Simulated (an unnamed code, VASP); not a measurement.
# CsBr in two plane-wave programs

Aim: how closely do two programs agree when they are given the same cell, functional and k mesh? The cell is taken from a series of VASP runs on this material, whose earlier steps may have relaxed, scaled or displaced it; both programs get it as it stands.

Method: plane waves, with VASP 6.6.1 beside it; relaxation of cell and atoms at LDA and relaxation of cell and atoms at r2SCAN with rVV10, in the unnamed code.

## (1) Starting point

Symmetry: Pm-3m, No. 221, cubic system. Conventional cell: a = 4.146 Å, b = 4.146 Å, c = 4.146 Å, α = 90.00°, β = 90.00°, γ = 90.00°. Cs has 8 Br at 3.59 Å nearest. Br has 8 Cs at 3.59 Å nearest. Farther neighbours and most contacts between anions are not listed.

Structure file:

```
Cs Br
1.0
     4.14634    0.00000    0.00000
     0.00000    4.14634    0.00000
     0.00000    0.00000    4.14634
Cs Br
1 1
Cartesian
  0.0000 0.0000 0.0000
  2.0732 2.0732 2.0732
```

## (2) VASP: relaxation of cell and atoms, LDA

The relaxed volume is the usual yardstick between codes: its relative difference is about their pressure difference at one cell divided by the bulk modulus.

Lines of VASP's logs that name or quote its potential files are left out.

The input, INCAR:

```
SYSTEM = CsBr
PREC = Accurate
ENCUT = 450
EDIFF = 1E-06
NELM = 100
ISMEAR = 0
SIGMA = 0.03
LREAL = .FALSE.
ALGO = Normal
GGA = CA
NBANDS = 14
LORBIT = 11
LWAVE = .FALSE.
LCHARG = .FALSE.
KPAR = 4
IBRION = 2
NSW = 50
ISIF = 3
EDIFFG = -0.006
```

The input, POSCAR:

```
CsBr
1.0
    4.1463386024      0.0000000000      0.0000000000
    0.0000000000      4.1463386024      0.0000000000
    0.0000000000      0.0000000000      4.1463386024
Cs Br
1 1
Direct
    0.0000000000      0.0000000000      0.0000000000
    0.5000000000      0.5000000000      0.5000000000
```

The input, KPOINTS:

```
Automatic mesh
0
Gamma
6 6 6
0 0 0
```

The projector-augmented-wave data sets are Cs_sv and Br (LDA family, release 64).

Command:

```console
$ mpirun -np 4 vasp_std
```

Numbers of over 12 decimals in the logs are rounded to 6 here.

The log of the run:

```text
[banner, memory and clock lines left out]
running    4 mpi-ranks, on    1 nodes
 distrk:  each k-point on    1 cores,    4 groups
 distr:  one band on    1 cores,    1 groups

 POSCAR found type information on POSCAR CsBr
 POSCAR found :  2 types and       2 ions
 LDA part: xc-table for (Slater(with rela. corr.)+CA(PZ))
 , standard interpolation
 POSCAR, INCAR and KPOINTS ok, starting setup
 FFT: planning ... GRIDC
 FFT: planning ... GRID_SOFT
 FFT: planning ... GRID
 WAVECAR not read
 entering main loop
       N       E                     dE             d eps       ncg     rms          rms(c)
DAV:   1     0.854557884609E+02    0.85456E+02   -0.63682E+03   560   0.894E+02
DAV:   2    -0.513540377323E+00   -0.85969E+02   -0.79259E+02   830   0.156E+02
DAV:   3    -0.697529389722E+01   -0.64618E+01   -0.64308E+01   728   0.475E+01
DAV:   4    -0.703288532853E+01   -0.57591E-01   -0.57581E-01   662   0.533E+00
DAV:   5    -0.703321045908E+01   -0.32513E-03   -0.32513E-03   686   0.421E-01    0.179E+00
DAV:   6    -0.683264590366E+01    0.20056E+00   -0.18681E-01   656   0.256E+00    0.105E+00
DAV:   7    -0.679592777313E+01    0.36718E-01   -0.91044E-02   680   0.169E+00    0.519E-01
DAV:   8    -0.679346083994E+01    0.24669E-02   -0.85614E-03   674   0.527E-01    0.789E-02
DAV:   9    -0.679318636847E+01    0.27447E-03   -0.52349E-04   686   0.156E-01    0.561E-02
DAV:  10    -0.679320049212E+01   -0.14124E-04   -0.79798E-05   602   0.531E-02    0.155E-02
DAV:  11    -0.679320049277E+01   -0.65188E-09   -0.17781E-05   674   0.247E-02    0.425E-03
DAV:  12    -0.679319960993E+01    0.88284E-06   -0.25677E-06   618   0.104E-02
   1 F= -.67931996E+01 E0= -.67931996E+01  d E =-.679320E+01
 curvature:   0.00 expect dE= 0.000E+00 dE for cont linesearch  0.000E+00
 trial: gam= 0.00000 g(F)=  0.000E+00 g(S)=  0.611E-06 ort = 0.000E+00 (trialstep = 0.100E+01)
 search vector abs. value=  0.611E-06
 reached required accuracy - stopping structural energy minimisation
```

From OUTCAR (step 2):

```text
ion  position               nearest neighbor table
   1  0.000  0.000  0.000-
   2  0.500  0.500  0.500-

  LATTYP: Found a simple cubic cell.
 ALAT       =     4.1463386024

 Subroutine GETGRP returns: Found 48 space group operations
 (whereof 48 operations were pure point group operations)

The static configuration has the point symmetry O_h .

 Found     20 irreducible k-points:

   k-points           NKPTS =     20   k-points in BZ     NKDIM =     20   number of bands    NBANDS=     14

   dimension x,y,z NGX =    30 NGY =   30 NGZ =   30
   dimension x,y,z NGXF=    60 NGYF=   60 NGZF=   60

   ENCUT  =  450.0 eV  33.07 Ry    5.75 a.u.   7.17  7.17  7.17*2*pi/ulx,y,z

   NELECT =      16.0000    total number of electrons

 k-points in reciprocal lattice and weights: Automatic mesh
   0.00000000  0.00000000  0.00000000       0.005
   0.16666667  0.00000000  0.00000000       0.028
   0.33333333  0.00000000  0.00000000       0.028
   0.50000000  0.00000000  0.00000000       0.014
   0.16666667  0.16666667  0.00000000       0.056
   0.33333333  0.16666667  0.00000000       0.111
   0.50000000  0.16666667  0.00000000       0.056
   0.33333333  0.33333333  0.00000000       0.056
   0.50000000  0.33333333  0.00000000       0.056
[...]
0.50000000  0.50000000  0.33333333       0.028
   0.50000000  0.50000000  0.50000000       0.005

 average (electrostatic) potential at core
       1 -47.8240       2 -69.0315

 E-fermi :   0.3221

 k-point     1 :       0.0000    0.0000    0.0000
  band No.  band energies     occupation
    ...
      4      -6.0088      2.00000
      5      -6.0088      2.00000
      6       0.1808      2.00000
      7       0.1808      2.00000
      8       0.1808      2.00000
      9       4.6893      0.00000
     10       4.6893      0.00000
     11       4.7190      0.00000
     12       9.4981      0.00000
     13       9.4981      0.00000
    ...

 k-point     2 :       0.1667    0.0000    0.0000
  band No.  band energies     occupation
    ...
      4      -5.9689      2.00000
      5      -5.9689      2.00000
      6      -0.3443      2.00000
      7       0.1010      2.00000
      8       0.1010      2.00000
      9       4.8868      0.00000
     10       5.4056      0.00000
     11       5.4887      0.00000
     12       9.3293      0.00000
     13       9.3293      0.00000
    ...

 k-point     3 :       0.3333    0.0000    0.0000
  band No.  band energies     occupation
    ...
      4      -5.8861      2.00000
      5      -5.8861      2.00000
      6      -1.1417      2.00000
      7      -0.0649      2.00000
      8      -0.0649      2.00000
      9       5.4180      0.00000
     10       6.9164      0.00000
     11       7.1164      0.00000
     12       9.0821      0.00000
     13       9.2330      0.00000
    ...

  Total       -0.0029066     -0.0029066     -0.0029066      0.0000000     -0.0000000     -0.0000000
  in kB       -0.0653290     -0.0653290     -0.0653290      0.0000000     -0.0000000     -0.0000000
  external PRESSURE =      -0.0653290 kB  Pullay stress =       0.0000000 kB

  energy-cutoff  :      450.00
  volume of cell :       71.28
      direct lattice vectors                 reciprocal lattice vectors
     4.146338602  0.000000000  0.000000000     0.241176637  0.000000000  0.000000000
     0.000000000  4.146338602  0.000000000     0.000000000  0.241176637  0.000000000
     0.000000000  0.000000000  4.146338602     0.000000000  0.000000000  0.241176637

 POSITION                                       TOTAL-FORCE (eV/Angst)
 -----------------------------------------------------------------------------------
      0.00000      0.00000      0.00000         0.000000      0.000000      0.000000
      2.07317      2.07317      2.07317         0.000000      0.000000      0.000000
 -----------------------------------------------------------------------------------
    total drift:                                0.000000      0.000000     -0.000000

  FREE ENERGIE OF THE ION-ELECTRON SYSTEM (eV)
  ---------------------------------------------------
  free  energy   TOTEN  =        -6.7931996099 eV

  energy  without entropy=       -6.7931996099  energy(sigma->0) =       -6.79319961

 reached required accuracy - stopping structural energy minimisation

 total charge
# of ion       s       p       d       tot
------------------------------------------
    1        1.835   4.679   0.045   6.558
    2        1.603   3.276   0.003   4.882
--------------------------------------------------
tot          3.438   7.954   0.048  11.440

[... 3 further parts left out ...]
```

CONTCAR:

```
CsBr
   1.00000000000000
     4.1463386024000002    0.0000000000000000    0.0000000000000000
     0.0000000000000000    4.1463386024000002    0.0000000000000000
     0.0000000000000000    0.0000000000000000    4.1463386024000002
  Cs              Br
     1     1
Direct
     0.0000000000000000    0.0000000000000000    0.0000000000000000
     0.5000000000000000    0.5000000000000000    0.5000000000000000
```

## (3) the unnamed code: relaxation of cell and atoms, LDA

The unnamed code runs on its default PAW (the set named soft_2) files.

The same cell, functional (in two slightly different forms), mesh and smearing now go to the unnamed code, which takes its cutoff from its data sets.

The input, input.yaml:

```yaml
crystal:
  lattice:
    - [4.1463386024, 0.0, 0.0]
    - [0.0, 4.1463386024, 0.0]
    - [0.0, 0.0, 4.1463386024]
  atoms:
    - { symbol: Cs, position: [0.0, 0.0, 0.0] }
    - { symbol: Br, position: [0.5, 0.5, 0.5] }
hamiltonian:
  xc: lda
  pseudopotentials: { kind: paw }
kpoints:
  mp_grid: { grid: [6, 6, 6] }
scf:
  occupations: { method: gaussian, width: 0.03 }
relax:
  f_tol: 0.01
  max_steps: 60
  cell: { stress_tol: 0.05 }
output:
  forces: true
  stress: true
```

Command:

```console
$ dft run input.yaml --threads 4 --pin off --max-ram 9216MiB --backend cpu --events-out ev --progress --plain --runs-dir out
```

The log of the run:

```text
Engine: dft, aarch64-unknown-linux-gnu
Pseudopotentials: kind: paw
Pseudopotential: Cs, paw, valence charge 9, recommended cutoff 420 eV (normal), Cs.paw
Pseudopotential: Br, paw, valence charge 7, recommended cutoff 420 eV (normal), Br.paw
Functional definition: SPW92
  exchange = slater_x
  correlation = pw_c
Crystal: 2 atoms, lattice volume = 71.284 Å³
Basis set: ecut = 420 eV, 1365 PW (Γ)
Bands: 12, of which v1, the nominal top of the filled ones, is band 8 counted from 1 (7 counted from 0)
Symmetry: 48 space group operations
Space group: Pm-3m (ITA 221), of the structure as read, at distance tolerance 4.1e-5 Å
k-points: 20 of 216
Non-local potential: Cs, projectors of the file, l = 0: 3, l = 1: 2, l = 2: 2, l = 3: 2
Non-local potential: Br, projectors of the file, l = 0: 2, l = 1: 2, l = 2: 2
PAW form: soft (Blöchl's): semilocal exchange-correlation on the pseudo side does not see the compensation charge
PAW frozen core: Cs, regenerated for the run's functional, and the local potential with it (the file was generated under x = pbe(κ = 0.804, μ = 0.219515), c = pbe(β = 0.066725))
PAW frozen core: Br, regenerated for the run's functional, and the local potential with it (the file was generated under x = pbe(κ = 0.804, μ = 0.219515), c = pbe(β = 0.066725))
PAW one-centre angular grid: Cs, 194 points (default); XC on 64 Gauss nodes
PAW one-centre angular grid: Br, 110 points (default); XC on 64 Gauss nodes
Initial density: superposition of atomic densities (neutral atoms: chi_scale 0, normalization atom), corrected by the library's trained network
Initial wavefunctions: pseudopotential atomic-orbital guess
Functional: x = slater, c = lda
SCF iter   1: F=—  HF=-8202.384875 eV  |F-HF|=—  |Δ(HF+E_count)|=         —  Δρ=3.88e-3  dr2=7.58e-3  ethr=1.77e-3  ⟨swp⟩=7.3  Hψ=1668  notcnv=0
preconditioner: auto → none  [insulator: Δε(μ)=4.489 eV  Ē_g=11.758 eV  σ=0.030 eV  W_gap=1.00  n_scr=6 (ndim 8)  ℏωp=16.5 eV  f_vac=0.000  D(μ)=0.00/eV (n_scr^D=0)  ε∞_Penn≈3.0]
SCF iter   2: F=—  HF=-8202.383419 eV  |F-HF|=—  |Δ(HF+E_count)|=   1.46e-3  Δρ=1.94e-3  dr2=1.45e-3  ethr=4.74e-5  ⟨swp⟩=2.0  Hψ=637  notcnv=0
SCF iter   3: F=—  HF=-8202.383300 eV  |F-HF|=—  |Δ(HF+E_count)|=   1.18e-4  Δρ=3.12e-4  dr2=1.03e-4  ethr=9.08e-6  ⟨swp⟩=1.0  Hψ=240  notcnv=0
SCF iter   4: F=—  HF=-8202.383275 eV  |F-HF|=—  |Δ(HF+E_count)|=   2.47e-5  Δρ=3.82e-5  dr2=6.01e-7  ethr=6.42e-7  ⟨swp⟩=2.4  Hψ=351  notcnv=0
SCF iter   5: F=—  HF=-8202.383275 eV  |F-HF|=—  |Δ(HF+E_count)|=   5.09e-7  Δρ=1.01e-5  dr2=4.43e-8  ethr=3.75e-9  ⟨swp⟩=2.5  Hψ=427  notcnv=0
SCF iter   6: F=-8202.383275 eV  HF=-8202.383275 eV  |F-HF|=2.06e-9  |Δ(HF+E_count)|=   2.25e-9  Δρ=1.89e-6  dr2=2.71e-9  ethr=2.77e-10  ⟨swp⟩=3.0  Hψ=994  notcnv=0
SCF 1 converged in 6 iterations: F = -8202.383275 eV  dr2 = 2.71e-9
  greatest PAW one-centre occupation: 0.928 electrons in one spin orbital (limit 2), on the Cs atom at site 0 (counted from 0), in its partial waves of l = 0
relax step   1: F+E_penalty+E_count = -8202.38327494 eV  Δ(F+E_penalty+E_count) = +0.000e0 eV  max|allowed force component| = 8.217e-32 eV/Å  Δτ_max = 0.0000 Å  P = -0.101 GPa  Ω = 71.284 Å³  (6 SCF iters, dr2 threshold 1.00e-7 eV, accepted)
[...]
relax step   2: F+E_penalty+E_count = -8202.38337441 eV  Δ(F+E_penalty+E_count) = -9.947e-5 eV  max|allowed force component| = 2.169e-30 eV/Å  Δτ_max = 0.0000 Å  P = -0.047 GPa  Ω = 71.100 Å³  energy of the carried Pulay correction = +1.422e-5 eV  (4 SCF iters, dr2 threshold 2.54e-8 eV, accepted)
[...]
relax step   3: F+E_penalty+E_count = -8202.38336878 eV  Δ(F+E_penalty+E_count) = +5.636e-6 eV  max|allowed force component| = 2.038e-30 eV/Å  Δτ_max = 0.0000 Å  P = -0.047 GPa  Ω = 71.100 Å³  stress off target by 4.73e-2 GPa  SCF on the basis re-selected at this cell (its energy is not comparable with the rows above)  (4 SCF iters)
basis re-selected at this cell: Δ(F+E_penalty+E_count) = +5.636e-6 eV, ΔP = -0.000 GPa vs the last step (what re-selecting the basis moved, of the pressure what is left beyond the Pulay correction that the steps carried, after the strain that the cell walked since its last selection, with what the two solves' SCF thresholds leave and, on support functions, any second-order correction that the steps lacked; it is no m [...]
SCF converged after 4 iterations
Free energy (F): -8202.383369 eV
Harris-Foulkes:  -8202.383369 eV  (|F-HF|=1.09e-11)
Internal energy: -8202.383369 eV  (E = F + TS)
E sigma→0 (E₀):  -8202.383369 eV
Fermi energy:    6.016008 eV
--- Per-component energies (eV) ---
  E_band       = -46.969318
  E_kinetic    = 278.411964
  E_local      = -378.586714  (includes V_loc(G=0)·N_el)
  E_nonlocal   = 104.415527
  E_hartree    = 108.921201
  E_xc         = -435.794350
  E_vxc        = -233.744949  (∫ρ·V_xc dr)
  E_paw        = -7063.588901  (= ΣΔE_a)
  E_vpaw       = -35.307545  (= ΣTr[D̂ρ^β])
  E_aug_tail   = -0.000001  (compensation charges beyond the density's cutoff)
  E_ewald      = -816.639162
  E_core_change = 0.477068  (= ΣΔE_core)
  E_smearing   = -0.000000  (= −TS)
  E_closure    = 0.000000  (closes the sum)
  Σ components = -8202.383369   (vs F -8202.383369, Δ=0.00e0)
--- Forces (eV/Å), atoms counted from 1 ---
  atom   1  Cs    -0.00000000    -0.00000000    -0.00000000
  atom   2  Br     0.00000000     0.00000000     0.00000000
  max |Σ_I F_I| component: 3.81e-30 eV/Å
--- Stress (GPa, compression-positive) ---
       -0.047342       0.000000       0.000000
        0.000000      -0.047342      -0.000000
        0.000000      -0.000000      -0.047342
  P = ⅓ Tr σ = -0.0473 GPa (-0.473 kbar)
--- Relaxed structure (2 steps of the walk, 2 accepted, 1 SCFs on fresh bases) ---
  F+E_penalty+E_count = -8202.38336878 eV   max|allowed force component| = 2.038e-30 eV/Å   (the final SCF, on the basis selected at the relaxed cell)
  cell:  # Å, volume = 71.1002 Å³
    - [4.142764, 0, 0]
    - [0.0, 4.142764, 0]
    - [0.0, 0, 4.142764]
  atoms:
    - { symbol: Cs, position: [0, 0, 0.0] }
    - { symbol: Br, position: [0.500000, 0.500000, 0.500000] }
```

Run time: 1.8 s. Hardware: 4 threads of Arm Neoverse V2, shared host; peak memory 0.34 GiB; 3.6 s of CPU time.

## (4) Differences

Known differences besides the potentials themselves: the two LDA forms differ slightly; both relaxations stop at a tolerance, which leaves soft axes loose, and VASP keeps its plane-wave basis; the cutoff is 420 eV in the unnamed code and 450 eV in VASP; VASP's log shows a relativistic correction to its local exchange, the unnamed code's none; the unnamed code adds a Pulay correction to the stress that steers its cell, VASP none. Total energies have different zeros and are not compared.

Compared:

```
                                         quantity  unnamed  VASP  difference
                                      volume (Å³)   71.10  71.28     -0.26 %
edge a after relaxation, in the typed setting (Å)   4.143  4.146     -0.08 %
```

The walks stopped with -0.05 GPa left in the unnamed code and -0.01 GPa in VASP; each walk ends within a tolerance, so the volume difference is uncertain by about these residues over the bulk modulus, most in soft cells.

(Continued in part 2 of 2.)

[Lines on the potential files, build, host, timing and source positions are cut from VASP's logs without a mark.]

[Logs are printed without paths, hosts, clocks, repeated set-up lines and the standing remarks that a program may print on its own settings, such as how far it seeks lower states.]

[Hosts, paths, dates, database ids (printed as entryN), source tags and the programs' standing remarks are cut or masked in the printed files.]
